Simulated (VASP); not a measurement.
# Zr3Tl (P4/mmm) in VASP: notebook

The runs below take Zr3Tl through single point, with PBEsol.

Everything below comes from runs of VASP 6.6.1. Logs are shortened: lines on timing, memory, paths and dates and some standing lists are left out, and cuts for length are marked.

## 1. The cell of the first run

It takes space group P4/mmm (No. 123, tetragonal). Conventional cell: a = 4.563 Å, b = 4.563 Å, c = 4.300 Å, α = 90.00°, β = 90.00°, γ = 90.00°. Zr (site symmetry mmm) has 8 Zr at 3.14 to 3.23 Å and 4 Tl at 3.14 Å within 4.1 Å. Within 4.1 Å of Zr (site symmetry 4/mmm) lie 8 Zr at 3.14 Å and 4 Tl at 3.23 Å. Tl (site symmetry 4/mmm) has 12 Zr at 3.14 to 3.23 Å within 4.1 Å.

## 2. Single point, PBEsol

Contents of INCAR:

```
  ALGO = Normal
  EDIFF = 1E-7
  ENCUT = 520
  GGA = PS
  ISIF = 2
  ISMEAR = -1
  LASPH = T
  LCHARG = F
  LREAL = F
  LWAVE = F
  NBANDS = 32
  NELM = 60
  PREC = Accurate
  SIGMA = 0.1
```

Contents of KPOINTS:

```
k-points
0
Gamma
  8 8 8
```

Contents of POSCAR:

```
Zr3Tl
1.0
    4.5633780000      0.0000000000      0.0000000000
    0.0000000000      4.5633780000      0.0000000000
    0.0000000000      0.0000000000      4.3001730104
Zr Tl
3 1
Direct
    0.0000000000      0.5000000000      0.5000000000
    0.5000000000      0.0000000000      0.5000000000
    0.5000000000      0.5000000000      0.0000000000
    0.0000000000      0.0000000000      0.0000000000
```

Potentials or basis: VASP PAW PBE potentials, release 64 (Zr_sv, Tl_d).

Started as:

```console
cat potpaw_PBE.64/Zr_sv/POTCAR potpaw_PBE.64/Tl_d/POTCAR > POTCAR
mpirun -np 1 vasp_std > vasp.out
```

OUTCAR:

```text
EDIFF = 1E-7
   ENCUT = 520
   GGA = PS
   ISIF = 2
   ISMEAR = -1
   LASPH = T
   LREAL = F
   NELM = 60
   PREC = Accurate

 ion  position               nearest neighbor table
   1  0.000  0.500  0.500-   3 3.14   4 3.14   3 3.14   4 3.14   4 3.14   4 3.14   3 3.14   3 3.14
                             2 3.23   2 3.23   2 3.23   2 3.23
   2  0.500  0.000  0.500-   3 3.14   4 3.14   3 3.14   4 3.14   3 3.14   3 3.14   4 3.14   4 3.14
                             1 3.23   1 3.23   1 3.23   1 3.23
   3  0.500  0.500  0.000-   1 3.14   2 3.14   1 3.14   2 3.14   2 3.14   2 3.14   1 3.14   1 3.14
                             4 3.23   4 3.23   4 3.23   4 3.23
   4  0.000  0.000  0.000-   1 3.14   2 3.14   1 3.14   2 3.14   1 3.14   1 3.14   2 3.14   2 3.14
                             3 3.23   3 3.23   3 3.23   3 3.23

  LATTYP: Found a simple tetragonal cell.
 ALAT       =     4.5633780000
 C/A-ratio  =     0.9423223346

  Lattice vectors:

 A1 = (   4.5633780000,   0.0000000000,   0.0000000000)
 A2 = (   0.0000000000,   4.5633780000,   0.0000000000)
 A3 = (   0.0000000000,   0.0000000000,   4.3001730104)

Analysis of symmetry for initial positions (statically):
=====================================================================
 Subroutine PRICEL returns:
 Original cell was already a primitive cell.

 Routine SETGRP: Setting up the symmetry group for a
 simple tetragonal supercell.

 Subroutine GETGRP returns: Found 16 space group operations
 (whereof 16 operations were pure point group operations)
 out of a pool of 16 trial point group operations.

The static configuration has the point symmetry D_4h.

Analysis of symmetry for dynamics (positions and initial velocities):
=====================================================================
 Subroutine PRICEL returns:
 Original cell was already a primitive cell.

 Routine SETGRP: Setting up the symmetry group for a
 simple tetragonal supercell.

 Subroutine GETGRP returns: Found 16 space group operations
 (whereof 16 operations were pure point group operations)
 out of a pool of 16 trial point group operations.

The dynamic configuration has the point symmetry D_4h.

 Subroutine INISYM returns: Found 16 space group operations
 (whereof 16 operations are pure point group operations),
 and found     1 'primitive' translations

----------------------------------------------------------------------------------------

                                     Primitive cell

  volume of cell :      89.5486

  direct lattice vectors                    reciprocal lattice vectors
     4.563378000  0.000000000  0.000000000     0.219135912  0.000000000  0.000000000
     0.000000000  4.563378000  0.000000000     0.000000000  0.219135912  0.000000000
     0.000000000  0.000000000  4.300173010     0.000000000  0.000000000  0.232548783

  length of vectors
     4.563378000  4.563378000  4.300173010     0.219135912  0.219135912  0.232548783

  position of ions in fractional coordinates (direct lattice)
     0.000000000  0.500000000  0.500000000
     0.500000000  0.000000000  0.500000000
     0.500000000  0.500000000  0.000000000
     0.000000000  0.000000000  0.000000000

  ion indices of the primitive-cell ions
   primitive index   ion index
                 1           1
                 2           2
                 3           3
                 4           4

----------------------------------------------------------------------------------------

 KPOINTS: k-points

Automatic generation of k-mesh.
 Grid dimensions read from file:
 generate k-points for:    8    8    8

 Generating k-lattice:

  Cartesian coordinates                     Fractional coordinates (reciprocal lattice)
     0.027391989  0.000000000  0.000000000     0.125000000  0.000000000  0.000000000
     0.000000000  0.027391989  0.000000000     0.000000000  0.125000000  0.000000000
     0.000000000  0.000000000  0.029068598     0.000000000  0.000000000  0.125000000

  Length of vectors
     0.027391989  0.027391989  0.029068598

  Shift w.r.t. Gamma in fractional coordinates (k-lattice)
     0.000000000  0.000000000  0.000000000

 Subroutine IBZKPT returns following result:
 ===========================================

 Found     75 irreducible k-points:

 Following reciprocal coordinates:
            Coordinates               Weight
  0.000000  0.000000  0.000000      1.000000
  0.125000  0.000000  0.000000      4.000000
  0.250000  0.000000  0.000000      4.000000
  0.375000  0.000000  0.000000      4.000000
  0.500000  0.000000  0.000000      2.000000
  0.125000  0.125000  0.000000      4.000000
[... 16 lines left out ...]
  0.375000  0.125000  0.125000     16.000000
  0.500000  0.125000  0.125000      8.000000
 [... further k-points ...]
   k-points           NKPTS =     75   k-points in BZ     NKDIM =     75   number of bands    NBANDS=     32
   number of dos      NEDOS =    301   number of ions     NIONS =      4
   total plane-waves  NPLWV =  41472
   dimension x,y,z NGX =    36 NGY =   36 NGZ =   32
   dimension x,y,z NGXF=    72 NGYF=   72 NGZF=   64
   ions per type =               3   1
   NGX,Y,Z   is equivalent  to a cutoff of  13.11, 13.11, 12.37 a.u.
   NGXF,Y,Z  is equivalent  to a cutoff of  26.23, 26.23, 24.74 a.u.
 SYSTEM =  unknown system
   PREC   = accura    normal or accurate (medium, high low for compatibility)
   ISTART =      0    job   : 0-new  1-cont  2-samecut
   ICHARG =      2    charge: 1-file 2-atom 10-const
   ISPIN  =      1    spin polarized calculation?
   LNONCOLLINEAR =      F non collinear calculations
   LSORBIT =      F    spin-orbit coupling
   LASPH  =      T    aspherical Exc in radial PAW
   ENCUT  =  520.0 eV  38.22 Ry    6.18 a.u.   8.48  8.48  8.00*2*pi/ulx,y,z
   NELM   =     60;   NELMIN=  2; NELMDL= -5     # of ELM steps
   EDIFF  = 0.1E-06   stopping-criterion for ELM
   LREAL  =      F    real-space projection
   EDIFFG = 0.1E-05   stopping-criterion for IOM
   NSW    =      0    number of steps for IOM
   IBRION =     -1    ionic relax: 0-MD 1-quasi-New 2-CG
   NFREE  =      0    steps in history (QN), initial steepest desc. (CG)
   ISIF   =      2    stress and relaxation
   ISYM   =      2    0-nonsym 1-usesym 2-fastsym
   POTIM  = 0.5000    time-step for ionic-motion
   TEBEG  =    0.0;   TEEND  =   0.0 temperature during run
   PSTRESS=    0.0 pullay stress
   NELECT =      49.0000    total number of electrons
   NUPDOWN=      -1.0000    fix difference up-down
   EMIN   =  10.00;   EMAX   =-10.00  energy-range for DOS
   EFERMI =   0.00;   METHOD = LEGACY
   ISMEAR =    -1;   SIGMA  =   0.10  broadening in eV -4-tet -1-fermi 0-gaus
   EFERMI_NEDOS =   21; number of points for ismear=-14 and -15
   IALGO  =     38    algorithm
   IMIX   =      4    mixing-type and parameters
     AMIX     =   0.40;   BMIX     =  1.00
     AMIX_MAG =   1.60;   BMIX_MAG =  1.00
  volume/ion in A,a.u.               =      22.39       151.08
  Fermi-wavevector in a.u.,A,eV,Ry     =   1.339021  2.530382 24.394921  1.792976
  Thomas-Fermi vector in A             =   2.467445
   LORBIT       =      0    0 simple, 1 ext, 2 COOP (PROOUT), +10 PAW based schemes
   GGA     = PS    functional components
   LHFCALC =     F    Hartree Fock is set to
   AEXX    =    0.0000 exact exchange contribution
   IVDW    =     0    specifies the selected vdW correction
   LEPSILON=     F    determine dielectric tensor
   LRPA    =     F    only Hartree local field effects (RPA)
 non-spin polarized calculation
  energy-cutoff  :      520.00
  volume of cell :       89.55
 maximum number of plane-waves:      2436
 NGX is ok and might be reduce to    36
   NGX = 17   NGY = 17   NGZ = 15

 number of electron      49.0000003 magnetization

 Free energy of the ion-electron system (eV)
  ---------------------------------------------------
  ext. energy  EPLUGINS =         0.00000000
  ---------------------------------------------------
  free energy    TOTEN  =       -30.60974330 eV

  energy without entropy =      -30.48126425  energy(sigma->0) =      -30.54550378

 E-fermi :   9.1856     XC(G=0): -11.4591

 val. band max:        9.1850780795   @ k =   0.5000   0.0000   0.0000
 cond. band min:       9.1966571785   @ k =   0.1250   0.1250   0.5000
 fundamental gap:      0.0115790989
 Fermi energy:         9.1856437967

 k-point     1 :       0.0000    0.0000    0.0000
  band No.  band energies     occupation
      1     -39.4782      2.00000
      2     -39.3437      2.00000
      3     -39.2742      2.00000
      4     -17.8405      2.00000
      5     -17.8405      2.00000
      6     -17.8211      2.00000
[... 24 lines left out ...]
     31      13.0612      0.00000
     32      13.2453      0.00000

 k-point     2 :       0.1250    0.0000    0.0000
  band No.  band energies     occupation
      1     -39.4730      2.00000
      2     -39.3471      2.00000
      3     -39.2761      2.00000
      4     -17.8271      2.00000
      5     -17.8176      2.00000
      6     -17.8065      2.00000
[... 24 lines left out ...]
     31      12.8347      0.00000
     32      13.3551      0.00000

 k-point     3 :       0.2500    0.0000    0.0000
  band No.  band energies     occupation
      1     -39.4582      2.00000
      2     -39.3578      2.00000
      3     -39.2802      2.00000
      4     -17.7903      2.00000
      5     -17.7672      2.00000
      6     -17.7525      2.00000
[... 24 lines left out ...]
     31      12.4723      0.00000
     32      12.9300      0.00000

 k-point     4 :       0.3750    0.0000    0.0000
  band No.  band energies     occupation
      1     -39.4376      2.00000
      2     -39.3748      2.00000
      3     -39.2837      2.00000
      4     -17.7433      2.00000
      5     -17.7181      2.00000
      6     -17.6601      2.00000
[... 654 lines left out ...]
     31      12.3391      0.00000
     32      12.6904      0.00000

 k-point    23 :       0.3750    0.1250    0.1250
  band No.  band energies     occupation
      1     -39.4296      2.00000
      2     -39.3749      2.00000
      3     -39.2912      2.00000
      4     -17.7891      2.00000
      5     -17.6735      2.00000
      6     -17.6574      2.00000
[... 24 lines left out ...]
     31      12.2116      0.00000
     32      12.4019      0.00000

 k-point    24 :       0.5000    0.1250    0.1250
  band No.  band energies     occupation
      1     -39.4158      2.00000
      2     -39.3873      2.00000
      3     -39.2926      2.00000
      4     -17.7475      2.00000
      5     -17.6784      2.00000
      6     -17.6208      2.00000
[... 24 lines left out ...]
     31      11.8398      0.00000
     32      12.2849      0.00000

 [... further k-points ...]

------------------------ aborting loop because EDIFF is reached ----------------------------------------

  FORCE on cell =-STRESS in cart. coord.  units (eV):
  Direction    XX          YY          ZZ          XY          YZ          ZX
  --------------------------------------------------------------------------------------
  -------------------------------------------------------------------------------------
  Total       -2.4118409     -2.4118409     -1.0139922      0.0000000     -0.0000000      0.0000000
  in kB      -43.1519503    -43.1519503    -18.1420513      0.0000000     -0.0000000      0.0000000
  external PRESSURE =     -34.8153173 kB  Pullay stress =       0.0000000 kB

 VOLUME and BASIS-vectors are now :
 -----------------------------------------------------------------------------
  energy-cutoff  :      520.00
  volume of cell :       89.55
      direct lattice vectors                 reciprocal lattice vectors
     4.563378000  0.000000000  0.000000000     0.219135912  0.000000000  0.000000000
     0.000000000  4.563378000  0.000000000     0.000000000  0.219135912  0.000000000
     0.000000000  0.000000000  4.300173010     0.000000000  0.000000000  0.232548783

 POSITION                                       TOTAL-FORCE (eV/Angst)
 -----------------------------------------------------------------------------------
      0.00000      2.28169      2.15009         0.000000      0.000000      0.000000
      2.28169      0.00000      2.15009         0.000000      0.000000      0.000000
      2.28169      2.28169      0.00000         0.000000      0.000000      0.000000
      0.00000      0.00000      0.00000         0.000000      0.000000      0.000000
 -----------------------------------------------------------------------------------
    total drift:                                0.000000      0.000000      0.000000

  FREE ENERGIE OF THE ION-ELECTRON SYSTEM (eV)
  ---------------------------------------------------
  free  energy   TOTEN  =       -30.6097433040 eV

  energy  without entropy=      -30.4812642503  energy(sigma->0) =      -30.54550378
```

It took 4.3 min on 1 thread of AMD EPYC 7R43 (Zen 3), shared host; peak memory 0.28 GiB.

Results:

```yaml
Free_energy: -30.6097 eV
Pressure: -3.5 GPa
Band_gap_on_the_k_mesh: zero (an odd number of electrons rules out a gap without spin polarisation)
```

Levels at points of the mesh, in eV from the Fermi level:
| k point | band 20 | band 21 | band 22 | band 23 | band 24 | band 25 | band 26 | band 27 | band 28 | band 29 |
| --- | --- | --- | --- | --- | --- | --- | --- | --- | --- | --- |
| (0.00, 0.00, 0.00) | -1.60 | -1.37 | -1.35 | -1.26 | -1.26 | 0.65 | 0.65 | 1.41 | 2.47 | 2.47 |
| (0.50, 0.00, 0.00) | -2.17 | -1.69 | -1.27 | -1.05 | 0.00 | 0.64 | 0.66 | 0.90 | 1.63 | 1.73 |
| (0.50, 0.50, 0.00) | -3.24 | -1.72 | -1.19 | -0.49 | -0.49 | -0.20 | 1.05 | 1.05 | 1.76 | 1.76 |
| (0.00, 0.00, 0.50) | -1.98 | -1.69 | -1.69 | -0.98 | 0.08 | 0.65 | 0.65 | 1.35 | 1.56 | 2.03 |
| (0.50, 0.00, 0.50) | -3.03 | -2.09 | -1.01 | -0.57 | -0.56 | -0.48 | 0.81 | 0.86 | 1.90 | 2.04 |
| (0.50, 0.50, 0.50) | -2.07 | -1.92 | -1.05 | -0.89 | -0.89 | 0.32 | 0.82 | 0.82 | 1.39 | 2.35 |

Caveat: the cell stands under tension; the PAW data sets were made with another functional, which shifts forces and pressure a little; spin-orbit coupling is left out, which moves the levels of the heavy elements.

(Continued in part 2 of 2.)
